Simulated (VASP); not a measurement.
# TaAs: convergence with the k-mesh and smearing, part 3 of 4

How sensitive are energy, pressure and forces of TaAs to the k-mesh and smearing? The atoms are off their equilibrium sites, so that forces can be compared too. The series runs use PBEsol. The atoms of the start are displaced at random from the sites of a I4_1md cell.

VASP 6.6.1; PBEsol; plane waves and PAW (Ta_pv, As).

Still holding for the runs below: Spin-orbit coupling is off here; with elements this heavy it splits and shifts levels by tenths of an eV or more.

So far. Step 13 (Smearing: ISMEAR = 0, SIGMA = 0.1): Against the run before the energy at zero width moves by +0.05 meV an atom and the pressure by +0.01 GPa, after 14 cycles in 14 s. The entropy term T·S comes to 0.69 meV an atom in size.

## (14) Smearing: ISMEAR = 0, SIGMA = 0.2

INCAR reads:

```
SYSTEM = TaAs
PREC = Accurate
ENCUT = 400
EDIFF = 1E-06
NELM = 100
ISMEAR = 0
SIGMA = 0.2
LREAL = .FALSE.
ALGO = Normal
GGA = PS
NBANDS = 22
LASPH = .TRUE.
LORBIT = 11
LWAVE = .FALSE.
LCHARG = .FALSE.
KPAR = 4
ISIF = 2
```

POSCAR reads:

```
TaAs
1.0
    0.0000000000     -3.4436267244      0.0000000000
   -3.4436267244      0.0000000000      0.0000000000
    1.7218133622     -1.7218133622     -5.8679415361
Ta As
2 2
Direct
    0.5019470000      0.0135720000      0.0044260000
    0.7548230000      0.2507650000      0.5039650000
    0.0743110000      0.4270100000      0.8383800000
    0.3354340000      0.6771520000      0.3391260000
```

KPOINTS reads:

```
Automatic mesh
0
Gamma
7 7 4
0 0 0
```

PAW data sets: Ta_pv and As (PBE family, release 64).

Started as:

```bash
> mpirun -np 4 vasp_std
```

The program printed:

```text
[... set-up lines as in an earlier step ...]
 entering main loop
       N       E                     dE             d eps       ncg     rms          rms(c)
DAV:   1     0.207215106329E+03    0.20722E+03   -0.14559E+04  4372   0.116E+03
DAV:   2    -0.306841531265E+02   -0.23790E+03   -0.22888E+03  5128   0.329E+02
DAV:   3    -0.394125680229E+02   -0.87284E+01   -0.85284E+01  5628   0.580E+01
DAV:   4    -0.395533640584E+02   -0.14080E+00   -0.13946E+00  5284   0.699E+00
[...]
DAV:  12    -0.376881085023E+02    0.44937E-05   -0.13310E-05  5382   0.284E-02    0.828E-03
DAV:  13    -0.376881069600E+02    0.15423E-05   -0.32797E-06  4080   0.127E-02    0.723E-04
DAV:  14    -0.376881069134E+02    0.46595E-07   -0.12648E-07  2676   0.262E-03
   1 F= -.37688107E+02 E0= -.37680702E+02  d E =-.148108E-01
```

The job ended after 15 s (4 MPI ranks of AMD EPYC 9R45, shared host; peak memory 0.8 GiB).

OUTCAR, selected parts (step 14):

```text
  Total       -1.2499982     -1.2466238     -1.4780595      0.0221057      0.0341303      0.3933293
  in kB      -28.7807461    -28.7030519    -34.0317729      0.5089753      0.7858375      9.0562611
  external PRESSURE =     -30.5051903 kB  Pullay stress =       0.0000000 kB

 POSITION                                       TOTAL-FORCE (eV/Angst)
 -----------------------------------------------------------------------------------
     -0.03912     -1.73614     -0.02597         0.258797      0.286780      0.052852
      0.00419     -3.46706     -2.95724        -0.365347      0.290062      0.022810
     -0.02693     -1.69943     -4.91956        -0.087511     -0.555795     -0.079411
     -1.74795     -1.73902     -1.98997         0.194061     -0.021046      0.003748
 -----------------------------------------------------------------------------------
    total drift:                               -0.000008      0.000158     -0.000071

  FREE ENERGIE OF THE ION-ELECTRON SYSTEM (eV)
  ---------------------------------------------------
  free  energy   TOTEN  =       -37.6881069134 eV

  energy  without entropy=      -37.6732961274  energy(sigma->0) =      -37.68070152

[... 2 parts as in an earlier step ...]

[... 1 further part left out ...]
[key lines of the parts left out:]
E-fermi :   6.8182
```

Against the run before the energy at zero width moves by +0.25 meV an atom and the pressure by +0.02 GPa, after 14 cycles in 15 s. The entropy term T·S comes to 3.70 meV an atom in size.

## (15) Smearing: ISMEAR = 0, SIGMA = 0.5

Changes to INCAR since step 14:

```diff
@@ -6,3 +6,3 @@
 ISMEAR = 0
-SIGMA = 0.2
+SIGMA = 0.5
 LREAL = .FALSE.
```

POSCAR is that of step 14.

KPOINTS is that of step 14.

Started as:

```bash
> mpirun -np 4 vasp_std
```

The program printed:

```text
[... set-up lines as in an earlier step ...]
 entering main loop
       N       E                     dE             d eps       ncg     rms          rms(c)
DAV:   1     0.207131465395E+03    0.20713E+03   -0.14559E+04  4372   0.116E+03
DAV:   2    -0.307138763660E+02   -0.23785E+03   -0.22897E+03  5128   0.329E+02
DAV:   3    -0.394462288082E+02   -0.87324E+01   -0.85325E+01  5628   0.580E+01
DAV:   4    -0.395870815321E+02   -0.14085E+00   -0.13956E+00  5284   0.699E+00
[...]
DAV:  12    -0.377323693376E+02    0.48238E-05   -0.14296E-05  5404   0.295E-02    0.842E-03
DAV:  13    -0.377323677894E+02    0.15482E-05   -0.34920E-06  4090   0.129E-02    0.758E-04
DAV:  14    -0.377323677430E+02    0.46409E-07   -0.14052E-07  2676   0.274E-03
   1 F= -.37732368E+02 E0= -.37671492E+02  d E =-.121751E+00
```

Run time: 15 s. Hardware: 4 MPI ranks; peak memory 0.8 GiB.

From OUTCAR (step 15):

```text
  Total       -1.1587855     -1.1526854     -1.4662081      0.0208902      0.0533747      0.3651721
  in kB      -26.6806077    -26.5401542    -33.7588991      0.4809886      1.2289330      8.4079534
  external PRESSURE =     -28.9932203 kB  Pullay stress =       0.0000000 kB

 POSITION                                       TOTAL-FORCE (eV/Angst)
 -----------------------------------------------------------------------------------
     -0.03912     -1.73614     -0.02597         0.251453      0.310020      0.039741
      0.00419     -3.46706     -2.95724        -0.385170      0.294497      0.015241
     -0.02693     -1.69943     -4.91956        -0.079025     -0.574866     -0.068861
     -1.74795     -1.73902     -1.98997         0.212742     -0.029650      0.013878
 -----------------------------------------------------------------------------------
    total drift:                               -0.000004      0.000151     -0.000076

  FREE ENERGIE OF THE ION-ELECTRON SYSTEM (eV)
  ---------------------------------------------------
  free  energy   TOTEN  =       -37.7323677430 eV

  energy  without entropy=      -37.6106162600  energy(sigma->0) =      -37.67149200

[... 2 parts as in an earlier step ...]

[... 1 further part left out ...]
[key lines of the parts left out:]
E-fermi :   6.7643
```

Against the run before the energy at zero width moves by +2.30 meV an atom and the pressure by +0.15 GPa, after 14 cycles in 15 s. The entropy term T·S comes to 30.44 meV an atom in size.

## (16) Smearing: ISMEAR = 2, SIGMA = 0.01

Changes to INCAR since step 15:

```diff
@@ -5,4 +5,4 @@
 NELM = 100
-ISMEAR = 0
-SIGMA = 0.5
+ISMEAR = 2
+SIGMA = 0.01
 LREAL = .FALSE.
```

POSCAR is that of step 15.

KPOINTS is that of step 15.

Started as:

```bash
> mpirun -np 4 vasp_std
```

The program printed:

```text
[... set-up lines as in an earlier step ...]
 entering main loop
       N       E                     dE             d eps       ncg     rms          rms(c)
DAV:   1     0.207233669738E+03    0.20723E+03   -0.14559E+04  4372   0.116E+03
DAV:   2    -0.306802448646E+02   -0.23791E+03   -0.22886E+03  5128   0.329E+02
DAV:   3    -0.394045907849E+02   -0.87243E+01   -0.85245E+01  5628   0.580E+01
DAV:   4    -0.395444071833E+02   -0.13982E+00   -0.13903E+00  5284   0.699E+00
[...]
DAV:  12    -0.376820269933E+02    0.30649E-05   -0.11936E-05  5406   0.283E-02    0.835E-03
DAV:  13    -0.376820252072E+02    0.17861E-05   -0.33545E-06  4092   0.136E-02    0.807E-04
DAV:  14    -0.376820251738E+02    0.33428E-07   -0.13123E-07  2676   0.280E-03
   1 F= -.37682025E+02 E0= -.37682025E+02  d E =-.102864E-10
```

Wall time 16 s (4 MPI ranks); peak memory 0.81 GiB; 55 s of CPU time.

From OUTCAR (step 16):

```text
  Total       -1.2515397     -1.2460971     -1.5158952      0.0266239      0.0241832      0.4071024
  in kB      -28.8162398    -28.6909252    -34.9029270      0.6130060      0.5568100      9.3733812
  external PRESSURE =     -30.8033640 kB  Pullay stress =       0.0000000 kB

 POSITION                                       TOTAL-FORCE (eV/Angst)
 -----------------------------------------------------------------------------------
     -0.03912     -1.73614     -0.02597         0.260173      0.268321      0.068552
      0.00419     -3.46706     -2.95724        -0.345690      0.288431      0.033385
     -0.02693     -1.69943     -4.91956        -0.092574     -0.541010     -0.092070
     -1.74795     -1.73902     -1.98997         0.178092     -0.015742     -0.009866
 -----------------------------------------------------------------------------------
    total drift:                               -0.000008      0.000181     -0.000078

  FREE ENERGIE OF THE ION-ELECTRON SYSTEM (eV)
  ---------------------------------------------------
  free  energy   TOTEN  =       -37.6820251738 eV

  energy  without entropy=      -37.6820251738  energy(sigma->0) =      -37.68202517

[... 2 parts as in an earlier step ...]

[... 1 further part left out ...]
[key lines of the parts left out:]
E-fermi :   6.8185
```

Methfessel-Paxton smearing is not meant for a cell with a gap.

Against the first of the series the energy at zero width stays within 0.01 meV an atom and the pressure within 0.01 GPa, after 14 cycles in 16 s. The entropy term T·S comes to 0.00 meV an atom in size.

## (17) Smearing: ISMEAR = 2, SIGMA = 0.05

Changes to INCAR since step 16:

```diff
@@ -6,3 +6,3 @@
 ISMEAR = 2
-SIGMA = 0.01
+SIGMA = 0.05
 LREAL = .FALSE.
```

POSCAR is that of step 16.

KPOINTS is that of step 16.

Started as:

```bash
> mpirun -np 4 vasp_std
```

The program printed:

```text
[... set-up lines as in an earlier step ...]
 entering main loop
       N       E                     dE             d eps       ncg     rms          rms(c)
DAV:   1     0.207233687313E+03    0.20723E+03   -0.14559E+04  4372   0.116E+03
DAV:   2    -0.306802098447E+02   -0.23791E+03   -0.22887E+03  5128   0.329E+02
DAV:   3    -0.394046945768E+02   -0.87245E+01   -0.85249E+01  5628   0.580E+01
DAV:   4    -0.395446984169E+02   -0.14000E+00   -0.13904E+00  5284   0.699E+00
[...]
DAV:  12    -0.376819506240E+02    0.37136E-05   -0.11897E-05  5400   0.278E-02    0.834E-03
DAV:  13    -0.376819489011E+02    0.17229E-05   -0.32800E-06  4058   0.133E-02    0.726E-04
DAV:  14    -0.376819488662E+02    0.34878E-07   -0.12551E-07  2658   0.273E-03
   1 F= -.37681949E+02 E0= -.37681995E+02  d E =0.186426E-03
```

It took 16 s on 4 MPI ranks; peak memory 0.82 GiB; 55 s of CPU time.

OUTCAR, selected parts (step 17):

```text
  Total       -1.2424554     -1.2548388     -1.5170402      0.0259933      0.0247021      0.4072531
  in kB      -28.6070767    -28.8922005    -34.9292894      0.5984853      0.5687557      9.3768517
  external PRESSURE =     -30.8095222 kB  Pullay stress =       0.0000000 kB

 POSITION                                       TOTAL-FORCE (eV/Angst)
 -----------------------------------------------------------------------------------
     -0.03912     -1.73614     -0.02597         0.259227      0.269020      0.068954
      0.00419     -3.46706     -2.95724        -0.345584      0.288784      0.033634
     -0.02693     -1.69943     -4.91956        -0.092123     -0.541560     -0.092077
     -1.74795     -1.73902     -1.98997         0.178479     -0.016244     -0.010511
 -----------------------------------------------------------------------------------
    total drift:                               -0.000013      0.000178     -0.000076

  FREE ENERGIE OF THE ION-ELECTRON SYSTEM (eV)
  ---------------------------------------------------
  free  energy   TOTEN  =       -37.6819488662 eV

  energy  without entropy=      -37.6821352919  energy(sigma->0) =      -37.68199547

[... 2 parts as in an earlier step ...]

[... 1 further part left out ...]
[key lines of the parts left out:]
E-fermi :   6.7939
```

Against the run before the energy at zero width moves by +0.01 meV an atom while the pressure stays within 0.01 GPa, after 14 cycles in 16 s. The entropy term T·S comes to 0.05 meV an atom in size.

## (18) Smearing: ISMEAR = 2, SIGMA = 0.1

Changes to INCAR since step 17:

```diff
@@ -6,3 +6,3 @@
 ISMEAR = 2
-SIGMA = 0.05
+SIGMA = 0.1
 LREAL = .FALSE.
```

POSCAR is that of step 17.

KPOINTS is that of step 17.

Started as:

```bash
> mpirun -np 4 vasp_std
```

The program printed:

```text
[... set-up lines as in an earlier step ...]
 entering main loop
       N       E                     dE             d eps       ncg     rms          rms(c)
DAV:   1     0.207233614001E+03    0.20723E+03   -0.14559E+04  4372   0.116E+03
DAV:   2    -0.306800984230E+02   -0.23791E+03   -0.22889E+03  5128   0.329E+02
DAV:   3    -0.394047870358E+02   -0.87247E+01   -0.85252E+01  5628   0.580E+01
DAV:   4    -0.395451362500E+02   -0.14035E+00   -0.13905E+00  5284   0.699E+00
[...]
DAV:  12    -0.376817991408E+02    0.39361E-05   -0.11847E-05  5400   0.275E-02    0.821E-03
DAV:  13    -0.376817975036E+02    0.16372E-05   -0.30981E-06  4020   0.128E-02    0.684E-04
DAV:  14    -0.376817974676E+02    0.35987E-07   -0.11862E-07  2646   0.265E-03
   1 F= -.37681797E+02 E0= -.37681788E+02  d E =-.397190E-04
```

Elapsed: 16 s, on 4 MPI ranks; peak memory 0.8 GiB; 56 s of CPU time.

OUTCAR, selected parts (step 18):

```text
  Total       -1.2465227     -1.2521889     -1.5133151      0.0254868      0.0234863      0.4066930
  in kB      -28.7007252    -28.8311862    -34.8435202      0.5868233      0.5407641      9.3639556
  external PRESSURE =     -30.7918105 kB  Pullay stress =       0.0000000 kB

 POSITION                                       TOTAL-FORCE (eV/Angst)
 -----------------------------------------------------------------------------------
     -0.03912     -1.73614     -0.02597         0.259333      0.269542      0.067934
      0.00419     -3.46706     -2.95724        -0.347421      0.288698      0.031539
     -0.02693     -1.69943     -4.91956        -0.091797     -0.542053     -0.090585
     -1.74795     -1.73902     -1.98997         0.179884     -0.016187     -0.008888
 -----------------------------------------------------------------------------------
    total drift:                               -0.000013      0.000173     -0.000074

  FREE ENERGIE OF THE ION-ELECTRON SYSTEM (eV)
  ---------------------------------------------------
  free  energy   TOTEN  =       -37.6817974676 eV

  energy  without entropy=      -37.6817577486  energy(sigma->0) =      -37.68178754

[... 2 parts as in an earlier step ...]

[... 1 further part left out ...]
[key lines of the parts left out:]
E-fermi :   6.8133
```

Against the run before the energy at zero width moves by +0.05 meV an atom while the pressure stays within 0.01 GPa, after 14 cycles in 16 s. The entropy term T·S comes to 0.01 meV an atom in size.

## (19) Smearing: ISMEAR = 2, SIGMA = 0.2

Changes to INCAR since step 18:

```diff
@@ -6,3 +6,3 @@
 ISMEAR = 2
-SIGMA = 0.1
+SIGMA = 0.2
 LREAL = .FALSE.
```

POSCAR is that of step 18.

KPOINTS is that of step 18.

Started as:

```bash
> mpirun -np 4 vasp_std
```

The program printed:

```text
[... set-up lines as in an earlier step ...]
 entering main loop
       N       E                     dE             d eps       ncg     rms          rms(c)
DAV:   1     0.207234036574E+03    0.20723E+03   -0.14559E+04  4372   0.116E+03
DAV:   2    -0.306795288749E+02   -0.23791E+03   -0.22887E+03  5128   0.329E+02
DAV:   3    -0.394052530111E+02   -0.87257E+01   -0.85249E+01  5628   0.580E+01
DAV:   4    -0.395458059058E+02   -0.14055E+00   -0.13937E+00  5284   0.699E+00
[...]
DAV:  12    -0.376811745923E+02    0.41527E-05   -0.11565E-05  5412   0.267E-02    0.803E-03
DAV:  13    -0.376811730725E+02    0.15198E-05   -0.28606E-06  3978   0.122E-02    0.667E-04
DAV:  14    -0.376811730315E+02    0.41019E-07   -0.10868E-07  2658   0.250E-03
   1 F= -.37681173E+02 E0= -.37681853E+02  d E =0.271866E-02
```

The job ended after 15 s (4 MPI ranks; peak memory 0.81 GiB).

From OUTCAR (step 19):

```text
  Total       -1.2444941     -1.2464477     -1.5279397      0.0238358      0.0173005      0.4117312
  in kB      -28.6540166    -28.6989983    -35.1802461      0.5488102      0.3983369      9.4799584
  external PRESSURE =     -30.8444203 kB  Pullay stress =       0.0000000 kB

 POSITION                                       TOTAL-FORCE (eV/Angst)
 -----------------------------------------------------------------------------------
     -0.03912     -1.73614     -0.02597         0.261225      0.269528      0.063838
      0.00419     -3.46706     -2.95724        -0.347550      0.287582      0.027729
     -0.02693     -1.69943     -4.91956        -0.093650     -0.542336     -0.086954
     -1.74795     -1.73902     -1.98997         0.179975     -0.014774     -0.004613
 -----------------------------------------------------------------------------------
    total drift:                               -0.000012      0.000167     -0.000068

  FREE ENERGIE OF THE ION-ELECTRON SYSTEM (eV)
  ---------------------------------------------------
  free  energy   TOTEN  =       -37.6811730315 eV

  energy  without entropy=      -37.6838916900  energy(sigma->0) =      -37.68185270

[... 2 parts as in an earlier step ...]

[... 1 further part left out ...]
[key lines of the parts left out:]
E-fermi :   6.8422
```

Against the run before the energy at zero width moves by -0.02 meV an atom and the pressure by -0.01 GPa, after 14 cycles in 15 s. The entropy term T·S comes to 0.68 meV an atom in size.

## (20) Smearing: ISMEAR = 2, SIGMA = 0.5

Changes to INCAR since step 19:

```diff
@@ -6,3 +6,3 @@
 ISMEAR = 2
-SIGMA = 0.2
+SIGMA = 0.5
 LREAL = .FALSE.
```

POSCAR is that of step 19.

KPOINTS is that of step 19.

Started as:

```bash
> mpirun -np 4 vasp_std
```

The program printed:

```text
[... set-up lines as in an earlier step ...]
 entering main loop
       N       E                     dE             d eps       ncg     rms          rms(c)
DAV:   1     0.207229090892E+03    0.20723E+03   -0.14559E+04  4372   0.116E+03
DAV:   2    -0.306760421361E+02   -0.23791E+03   -0.22886E+03  5128   0.329E+02
DAV:   3    -0.394069651722E+02   -0.87309E+01   -0.85274E+01  5628   0.580E+01
DAV:   4    -0.395481394831E+02   -0.14117E+00   -0.13946E+00  5284   0.700E+00
[...]
DAV:  12    -0.376809964687E+02    0.44410E-05   -0.13644E-05  5382   0.286E-02    0.833E-03
DAV:  13    -0.376809949377E+02    0.15310E-05   -0.33055E-06  4104   0.126E-02    0.748E-04
DAV:  14    -0.376809948820E+02    0.55754E-07   -0.12677E-07  2676   0.261E-03
   1 F= -.37680995E+02 E0= -.37681504E+02  d E =0.203652E-02
```

Run time: 16 s. Hardware: 4 MPI ranks; peak memory 0.81 GiB.

[end of part 3 of 4]

[Lines on the potential files, build, host, timing and source positions are cut from VASP's logs without a mark.]

[Logs are printed without paths, hosts, clocks, repeated set-up lines and the standing remarks that a program may print on its own settings, such as how far it seeks lower states.]

[Hosts, paths, dates, database ids (printed as entryN), source tags and the programs' standing remarks are cut or masked in the printed files.]

[A measured line is paired with the nearest computed mode of its activity, which favours agreement.]

[In band tables of VASP the shares of atoms and orbitals are scaled to a sum of 1 inside the atoms' spheres.]
